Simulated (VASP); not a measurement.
# BeZnTeSe (an interface model) in VASP: notebook

One crystal, BeZnTeSe (an interface model), is run at these levels: PBEsol; tasks: single point.

All numbers are computed with VASP 6.6.1; they aren't measurements. Logs are shortened: lines on timing, memory, paths and dates and some standing lists are left out, and cuts for length are marked.

## 1. The crystal as given

The cell holds a interface, 12 atoms: a = 3.983 Å, b = 3.983 Å, c = 23.843 Å, α = 120.12°, β = 59.88°, γ = 120.00°.

## 2. Single point, PBEsol

INCAR reads:

```
SYSTEM = BeZnTeSe
PREC     = Accurate       ! precision mode
ENCUT    = 520            ! plane-wave cutoff, eV
EDIFF    = 1E-6           ! SCF threshold, eV
ISMEAR   = 0              ! smearing method
SIGMA    = 0.02           ! smearing width, eV
LREAL    = .FALSE.        ! projectors in reciprocal space
LASPH    = .TRUE.         ! aspherical terms in the spheres
NELM     = 100            ! most SCF steps
ALGO     = Fast           ! electronic algorithm
ISIF     = 2              ! what is computed and relaxed
LWAVE    = .FALSE.        ! write WAVECAR
LCHARG   = .TRUE.         ! write CHGCAR
GGA      = PS             ! functional
LELF     = .TRUE.         ! ELF
LVHAR    = .TRUE.       
NBANDS   = 51             ! bands
```

KPOINTS reads:

```
Automatic mesh
0
G
  9 9 1
  0 0 0
```

POSCAR reads:

```
BeZnTeSe
1.0
    3.9832739293      0.0000001722      0.0015414030
   -1.9916368156      3.4496164991     -0.0015414029
   11.9585407912     -6.9042667449     19.4374206401
Se Zn Te Be
3 3 3 3
Direct
    0.9599921244      0.0400078756      0.0200989995
    0.9582336492      0.0417663508      0.1875460032
    0.9565175437      0.0434824563      0.3550275834
    0.2090957065     -0.2090957065      0.0621821685
    0.2073314749     -0.2073314749      0.2296344445
    0.2049129401     -0.2049129401      0.3974708521
    0.9349989998      0.0650010002      0.5324335217
    0.9365897297      0.0634102703      0.6983446850
    0.9377174456      0.0622825544      0.8644946605
    0.1862907377     -0.1862907377      0.5734243598
    0.1871608835     -0.1871608835      0.7396888813
    0.1874459170     -0.1874459170      0.9062536314
```

Potentials or basis: VASP PAW PBE potentials, release 64 (Se, Zn, Te, Be).

Started as:

```
> cat potpaw_PBE.64/Se/POTCAR potpaw_PBE.64/Zn/POTCAR potpaw_PBE.64/Te/POTCAR potpaw_PBE.64/Be/POTCAR > POTCAR
> mpirun -np 1 vasp_std > vasp.out
```

OUTCAR:

```text
SYSTEM = BeZnTeSe
   PREC = Accurate
   ENCUT = 520
   EDIFF = 1E-6
   ISMEAR = 0
   LREAL = .FALSE.
   LASPH = .TRUE.
   NELM = 100
   ISIF = 2
   GGA = PS

 ion  position               nearest neighbor table
   1  0.960  0.040  0.020-  12 2.21   4 2.44   4 2.44   4 2.44
   2  0.958  0.042  0.188-   4 2.44   5 2.44   5 2.44   5 2.44
   3  0.957  0.043  0.355-   5 2.44   6 2.44   6 2.44   6 2.44
   4  0.209  0.791  0.062-   2 2.44   1 2.44   1 2.44   1 2.44
   5  0.207  0.793  0.230-   3 2.44   2 2.44   2 2.44   2 2.44
   6  0.205  0.795  0.397-   3 2.44   3 2.44   3 2.44   7 2.62
   7  0.935  0.065  0.532-  10 2.43  10 2.43  10 2.43   6 2.62
   8  0.937  0.063  0.698-  10 2.43  11 2.44  11 2.44  11 2.44
   9  0.938  0.062  0.864-  11 2.43  12 2.44  12 2.44  12 2.44
  10  0.186  0.814  0.573-   8 2.43   7 2.43   7 2.43   7 2.43
  11  0.187  0.813  0.740-   9 2.43   8 2.44   8 2.44   8 2.44
  12  0.187  0.813  0.906-   1 2.21   9 2.44   9 2.44   9 2.44

  LATTYP: Found a base centered monoclinic cell.
 ALAT       =     6.8992333426
 B/A-ratio  =     0.5773502692
 C/A-ratio  =     2.8164372288
 COS(beta)  =    -0.0009649766

  Lattice vectors:

 A1 = (  -1.9916368156,   3.4496164991,  -0.0015414029)
 A2 = (  -3.9832739293,  -0.0000001722,  -0.0015414030)
 A3 = (   0.0087193014,  -0.0050340911,  19.4312550283)

Analysis of symmetry for initial positions (statically):
=====================================================================
 Subroutine PRICEL returns:
 Original cell was already a primitive cell.

 Routine SETGRP: Setting up the symmetry group for a
 base centered monoclinic supercell.

 Subroutine GETGRP returns: Found  2 space group operations
 (whereof  2 operations were pure point group operations)
 out of a pool of  4 trial point group operations.

The static configuration has the point symmetry C_1h.

Analysis of symmetry for dynamics (positions and initial velocities):
=====================================================================
 Subroutine PRICEL returns:
 Original cell was already a primitive cell.

 Routine SETGRP: Setting up the symmetry group for a
 base centered monoclinic supercell.

 Subroutine GETGRP returns: Found  2 space group operations
 (whereof  2 operations were pure point group operations)
 out of a pool of  4 trial point group operations.

The dynamic configuration has the point symmetry C_1h.

 Subroutine INISYM returns: Found  2 space group operations
 (whereof  2 operations are pure point group operations),
 and found     1 'primitive' translations

----------------------------------------------------------------------------------------

                                     Primitive cell

  volume of cell :     267.0003

  direct lattice vectors                    reciprocal lattice vectors
     3.983273929  0.000000172  0.001541403     0.251089621  0.144920621 -0.103002085
    -1.991636816  3.449616499 -0.001541403    -0.000039871  0.289910301  0.103002085
    11.958540791 -6.904266745 19.437420640    -0.000019915  0.000011498  0.051463492

  length of vectors
     3.983274228  3.983274228 23.843005647     0.307664450  0.307664450  0.051463497

  position of ions in fractional coordinates (direct lattice)
     0.959992124  0.040007876  0.020099000
     0.958233649  0.041766351  0.187546003
     0.956517544  0.043482456  0.355027583
     0.209095707  0.790904293  0.062182169
     0.207331475  0.792668525  0.229634445
     0.204912940  0.795087060  0.397470852
     0.934999000  0.065001000  0.532433522
     0.936589730  0.063410270  0.698344685
     0.937717446  0.062282554  0.864494661
     0.186290738  0.813709262  0.573424360
     0.187160883  0.812839117  0.739688881
     0.187445917  0.812554083  0.906253631

  ion indices of the primitive-cell ions
   primitive index   ion index
                 1           1
                 2           2
                 3           3
                 4           4
                 5           5
                 6           6
                 7           7
                 8           8
                 9           9
                10          10
                11          11
                12          12

----------------------------------------------------------------------------------------

 KPOINTS: Automatic mesh

Automatic generation of k-mesh.
 Grid dimensions read from file:
 generate k-points for:    9    9    1

 Generating k-lattice:

  Cartesian coordinates                     Fractional coordinates (reciprocal lattice)
     0.027898847  0.016102291 -0.011444676     0.111111111 -0.000000000  0.000000000
    -0.000004430  0.032212256  0.011444676    -0.000000000  0.111111111 -0.000000000
    -0.000019915  0.000011498  0.051463492     0.000000000  0.000000000  1.000000000

  Length of vectors
     0.034184939  0.034184939  0.051463497

  Shift w.r.t. Gamma in fractional coordinates (k-lattice)
     0.000000000  0.000000000  0.000000000

 Subroutine IBZKPT returns following result:
 ===========================================

 Found     25 irreducible k-points:

 Following reciprocal coordinates:
            Coordinates               Weight
  0.000000  0.000000  0.000000      1.000000
  0.111111  0.000000  0.000000      4.000000
  0.222222  0.000000  0.000000      4.000000
  0.333333  0.000000  0.000000      4.000000
  0.444444  0.000000  0.000000      4.000000
  0.111111  0.111111 -0.000000      2.000000
[... 16 lines left out ...]
 -0.333333  0.333333 -0.000000      2.000000
  0.444444  0.444444 -0.000000      2.000000
   k-points           NKPTS =     25   k-points in BZ     NKDIM =     25   number of bands    NBANDS=     51
   number of dos      NEDOS =    301   number of ions     NIONS =     12
   total plane-waves  NPLWV = 162000
   dimension x,y,z NGX =    30 NGY =   30 NGZ =  180
   dimension x,y,z NGXF=    60 NGYF=   60 NGZF=  360
   ions per type =               3   3   3   3
   NGX,Y,Z   is equivalent  to a cutoff of  12.52, 12.52, 12.55 a.u.
   NGXF,Y,Z  is equivalent  to a cutoff of  25.04, 25.04, 25.10 a.u.
 SYSTEM =  BeZnTeSe
   PREC   = accura    normal or accurate (medium, high low for compatibility)
   ISTART =      0    job   : 0-new  1-cont  2-samecut
   ICHARG =      2    charge: 1-file 2-atom 10-const
   ISPIN  =      1    spin polarized calculation?
   LNONCOLLINEAR =      F non collinear calculations
   LSORBIT =      F    spin-orbit coupling
   LASPH  =      T    aspherical Exc in radial PAW
   ENCUT  =  520.0 eV  38.22 Ry    6.18 a.u.   7.41  7.41 44.33*2*pi/ulx,y,z
   NELM   =    100;   NELMIN=  2; NELMDL= -5     # of ELM steps
   EDIFF  = 0.1E-05   stopping-criterion for ELM
   LREAL  =      F    real-space projection
   EDIFFG = 0.1E-04   stopping-criterion for IOM
   NSW    =      0    number of steps for IOM
   IBRION =     -1    ionic relax: 0-MD 1-quasi-New 2-CG
   NFREE  =      0    steps in history (QN), initial steepest desc. (CG)
   ISIF   =      2    stress and relaxation
   ISYM   =      2    0-nonsym 1-usesym 2-fastsym
   POTIM  = 0.5000    time-step for ionic-motion
   TEBEG  =    0.0;   TEEND  =   0.0 temperature during run
   PSTRESS=    0.0 pullay stress
   NELECT =      78.0000    total number of electrons
   NUPDOWN=      -1.0000    fix difference up-down
   EMIN   =  10.00;   EMAX   =-10.00  energy-range for DOS
   EFERMI =   0.00;   METHOD = LEGACY
   ISMEAR =     0;   SIGMA  =   0.02  broadening in eV -4-tet -1-fermi 0-gaus
   EFERMI_NEDOS =   21; number of points for ismear=-14 and -15
   IALGO  =     68    algorithm
   IMIX   =      4    mixing-type and parameters
     AMIX     =   0.40;   BMIX     =  1.00
     AMIX_MAG =   1.60;   BMIX_MAG =  1.00
  volume/ion in A,a.u.               =      22.25       150.15
  Fermi-wavevector in a.u.,A,eV,Ry     =   1.086265  2.052743 16.054489  1.179972
  Thomas-Fermi vector in A             =   2.222398
   LORBIT       =      0    0 simple, 1 ext, 2 COOP (PROOUT), +10 PAW based schemes
   GGA     = PS    functional components
   LHFCALC =     F    Hartree Fock is set to
   AEXX    =    0.0000 exact exchange contribution
   IVDW    =     0    specifies the selected vdW correction
   LEPSILON=     F    determine dielectric tensor
   LRPA    =     F    only Hartree local field effects (RPA)
 non-spin polarized calculation
 RMM-DIIS sequential band-by-band and
 Gauss-broadening in eV      SIGMA  =   0.02
  energy-cutoff  :      520.00
  volume of cell :      267.00
 maximum number of plane-waves:      7237
 NGX is ok and might be reduce to    30
   NGX = 15   NGY = 15   NGZ = 89

 number of electron      78.0000016 magnetization

 Free energy of the ion-electron system (eV)
  ---------------------------------------------------
  ext. energy  EPLUGINS =         0.00000000
  ---------------------------------------------------
  free energy    TOTEN  =       -45.05226343 eV

  energy without entropy =      -45.05226343  energy(sigma->0) =      -45.05226343

 E-fermi :   3.5971     XC(G=0):  -9.4221

 val. band max:        3.5074473799   @ k =   0.0000   0.0000   0.0000
 cond. band min:       4.9268490777   @ k =   0.0000   0.0000   0.0000
 fundamental gap:      1.4194016977
 Fermi energy:         3.5971197558

 k-point     1 :       0.0000    0.0000    0.0000
  band No.  band energies     occupation
      1     -10.2274      2.00000
      2      -9.9724      2.00000
      3      -9.6463      2.00000
      4      -8.5635      2.00000
      5      -8.0997      2.00000
      6      -7.5837      2.00000
[... 43 lines left out ...]
     50       8.1805      0.00000
     51       8.1841      0.00000

 k-point     2 :       0.1111    0.0000    0.0000
  band No.  band energies     occupation
      1     -10.1552      2.00000
      2      -9.9087      2.00000
      3      -9.5956      2.00000
      4      -8.4647      2.00000
      5      -8.0103      2.00000
      6      -7.5090      2.00000
[... 43 lines left out ...]
     50       8.2993      0.00000
     51       8.6340      0.00000

 k-point     3 :       0.2222    0.0000    0.0000
  band No.  band energies     occupation
      1      -9.9583      2.00000
      2      -9.7387      2.00000
      3      -9.4670      2.00000
      4      -8.1824      2.00000
      5      -7.7661      2.00000
      6      -7.3108      2.00000
[... 43 lines left out ...]
     50       9.0139      0.00000
     51       9.1058      0.00000
[... 1027 lines left out ...]
 k-point    23 :      -0.3333    0.3333   -0.0000
  band No.  band energies     occupation
      1      -9.6994      2.00000
      2      -9.5283      2.00000
      3      -9.3264      2.00000
      4      -7.7776      2.00000
      5      -7.4425      2.00000
      6      -7.0809      2.00000
[... 43 lines left out ...]
     50       8.6832      0.00000
     51       9.1103      0.00000

 k-point    24 :       0.4444    0.4444   -0.0000
  band No.  band energies     occupation
      1      -9.4289      2.00000
      2      -9.3415      2.00000
      3      -9.2403      2.00000
      4      -7.2877      2.00000
      5      -7.1288      2.00000
      6      -6.9488      2.00000
[... 43 lines left out ...]
     50       8.2587      0.00000
     51       8.6652      0.00000

 [... further k-points ...]
[... 5 lines left out ...]
  --------------------------------------------------------------------------------------
  -------------------------------------------------------------------------------------
  Total       -0.0925766     -0.0867048      0.4195125      0.0050851      0.0003884     -0.0006727
  in kB       -0.5555203     -0.5202860      2.5173509      0.0305138      0.0023305     -0.0040366
  external PRESSURE =       0.4805149 kB  Pullay stress =       0.0000000 kB

 VOLUME and BASIS-vectors are now :
 -----------------------------------------------------------------------------
  energy-cutoff  :      520.00
  volume of cell :      267.00
      direct lattice vectors                 reciprocal lattice vectors
     3.983273929  0.000000172  0.001541403     0.251089621  0.144920621 -0.103002085
    -1.991636816  3.449616499 -0.001541403    -0.000039871  0.289910301  0.103002085
    11.958540791 -6.904266745 19.437420640    -0.000019915  0.000011498  0.051463492

 POSITION                                       TOTAL-FORCE (eV/Angst)
 -----------------------------------------------------------------------------------
      3.98459     -0.00076      0.39209        -0.000329      0.000190     -0.005297
      5.97650     -1.15079      3.64682        -0.000062      0.000036      0.001231
      7.96908     -2.30121      6.90223         0.000106     -0.000061      0.001024
      0.00130      2.29899      1.20776        -0.000013      0.000007      0.003360
      1.99324      1.14894      4.46260         0.000071     -0.000041     -0.007033
      3.98587     -0.00150      7.72490        -0.000078      0.000045      0.012115
      9.96203     -3.45183     10.35048        -0.000038      0.000022     -0.004046
     11.95559     -4.60282     13.57537         0.000074     -0.000043      0.005345
     13.94924     -5.75385     16.80490         0.000067     -0.000039     -0.000122
      5.97875     -1.15209     11.14492         0.000040     -0.000023     -0.006647
      7.97223     -2.30303     14.37668        -0.000016      0.000009     -0.002733
      9.96581     -3.45402     17.61427         0.000176     -0.000102      0.002803
 -----------------------------------------------------------------------------------
    total drift:                               -0.000076      0.000043     -0.001128

  FREE ENERGIE OF THE ION-ELECTRON SYSTEM (eV)
  ---------------------------------------------------
  free  energy   TOTEN  =       -45.0522634333 eV

  energy  without entropy=      -45.0522634333  energy(sigma->0) =      -45.05226343
```

Run time: 4.5 min. Hardware: 1 thread of Intel Xeon 6975P-C (Granite Rapids), shared host; peak memory 0.61 GiB.

Results:

| Item | Value |
| --- | --- |
| Free energy | -45.0523 eV |
| Pressure | 0.0 GPa |
| Largest force | 0.012 eV/Å |
| Band gap on the k mesh | 1.42 eV, direct |

Forces on the atoms (eV/Å):
```
Se   0.000  0.000 -0.005
Se   0.000  0.000  0.001
Se   0.000  0.000  0.001
Zn   0.000  0.000  0.003
Zn   0.000  0.000 -0.007
Zn   0.000  0.000  0.012
Te   0.000  0.000 -0.004
Te   0.000  0.000  0.005
Te   0.000  0.000  0.000
Be   0.000  0.000 -0.007
Be   0.000  0.000 -0.003
Be   0.000  0.000  0.003
```

Caveat: the PAW data sets were made with another functional, which shifts forces and pressure a little; spin-orbit coupling is left out, which moves the levels of the heavy elements.

## 3. Single point, PBEsol

INCAR reads:

```
PREC = Accurate
ENCUT = 520
EDIFF = 1E-7
ISMEAR = 0
SIGMA = 0.02
LREAL = F
LASPH = T
NELM = 100
ALGO = Fast
ISIF = 2
LWAVE = F
LCHARG = F
GGA = PS
NBANDS = 51
```

KPOINTS reads:

```
regular mesh
0
Gamma
  9 9 1
```

POSCAR reads:

```
BeZnTeSe
1.0
    3.9832742276      0.0000000000      0.0000000000
   -1.9916371138      3.4496166713      0.0000000000
   11.9510175384     -6.8999231929     19.4445788971
Se Zn Te Be
3 3 3 3
Direct
    0.9485666419      0.0514333581      0.0257141079
    0.9473434900      0.0526565100      0.1929756261
    0.9461203381      0.0538796619      0.3602371444
    0.1982608539     -0.1982608539      0.0675294875
    0.1970377020     -0.1970377020      0.2347910057
    0.1958145501     -0.1958145501      0.4020525239
    0.9455180855      0.0544819145      0.5272024363
    0.9467412374      0.0532587626      0.6932742514
    0.9479643893      0.0520356107      0.8593460665
    0.1964168027     -0.1964168027      0.5684205653
    0.1976399546     -0.1976399546      0.7344923804
    0.1988631065     -0.1988631065      0.9005641955
```

Potentials or basis: VASP PAW PBE potentials, release 64 (Se, Zn, Te, Be).

Started as:

```
> cat potpaw_PBE.64/Se/POTCAR potpaw_PBE.64/Zn/POTCAR potpaw_PBE.64/Te/POTCAR potpaw_PBE.64/Be/POTCAR > POTCAR
> mpirun -np 1 vasp_std > vasp.out
```

It took 4.8 min on 1 thread of Intel Xeon 6975P-C (Granite Rapids), shared host; peak memory 0.61 GiB.

Results (log left out):

```yaml
Free_energy: -44.8079 eV
Pressure: 0.3 GPa
Largest_force: 1.418 eV/Å
Band_gap_on_the_k_mesh: 1.74 eV, direct
```

Forces in eV/Å, atoms in the order of the input:
```
Se   0.000  0.000 -0.930
Se  -0.001  0.000 -0.005
Se  -0.001  0.001 -0.227
Zn   0.001  0.000 -0.039
Zn   0.001 -0.001 -0.009
Zn   0.001  0.000 -1.207
Te   0.000  0.000  1.418
Te   0.001 -0.001  0.008
Te   0.001 -0.001  0.202
Be  -0.001  0.000  0.026
Be  -0.001  0.001 -0.007
Be  -0.001  0.001  0.771
```

Stress tensor (GPa, compression positive):
```
-0.05  0.00  0.02
 0.00 -0.05 -0.01
 0.02 -0.01  1.00
```

Levels at points of the mesh, in eV from the valence-band top:
```csv
k point,band 37,band 38,band 39,band 40,band 41,band 42
"(0.00, 0.00, 0.00)",-0.02,-0.02,0.00,1.74,2.40,2.50
```

Caveat: the PAW data sets were made with another functional, which shifts forces and pressure a little; spin-orbit coupling is left out, which moves the levels of the heavy elements.
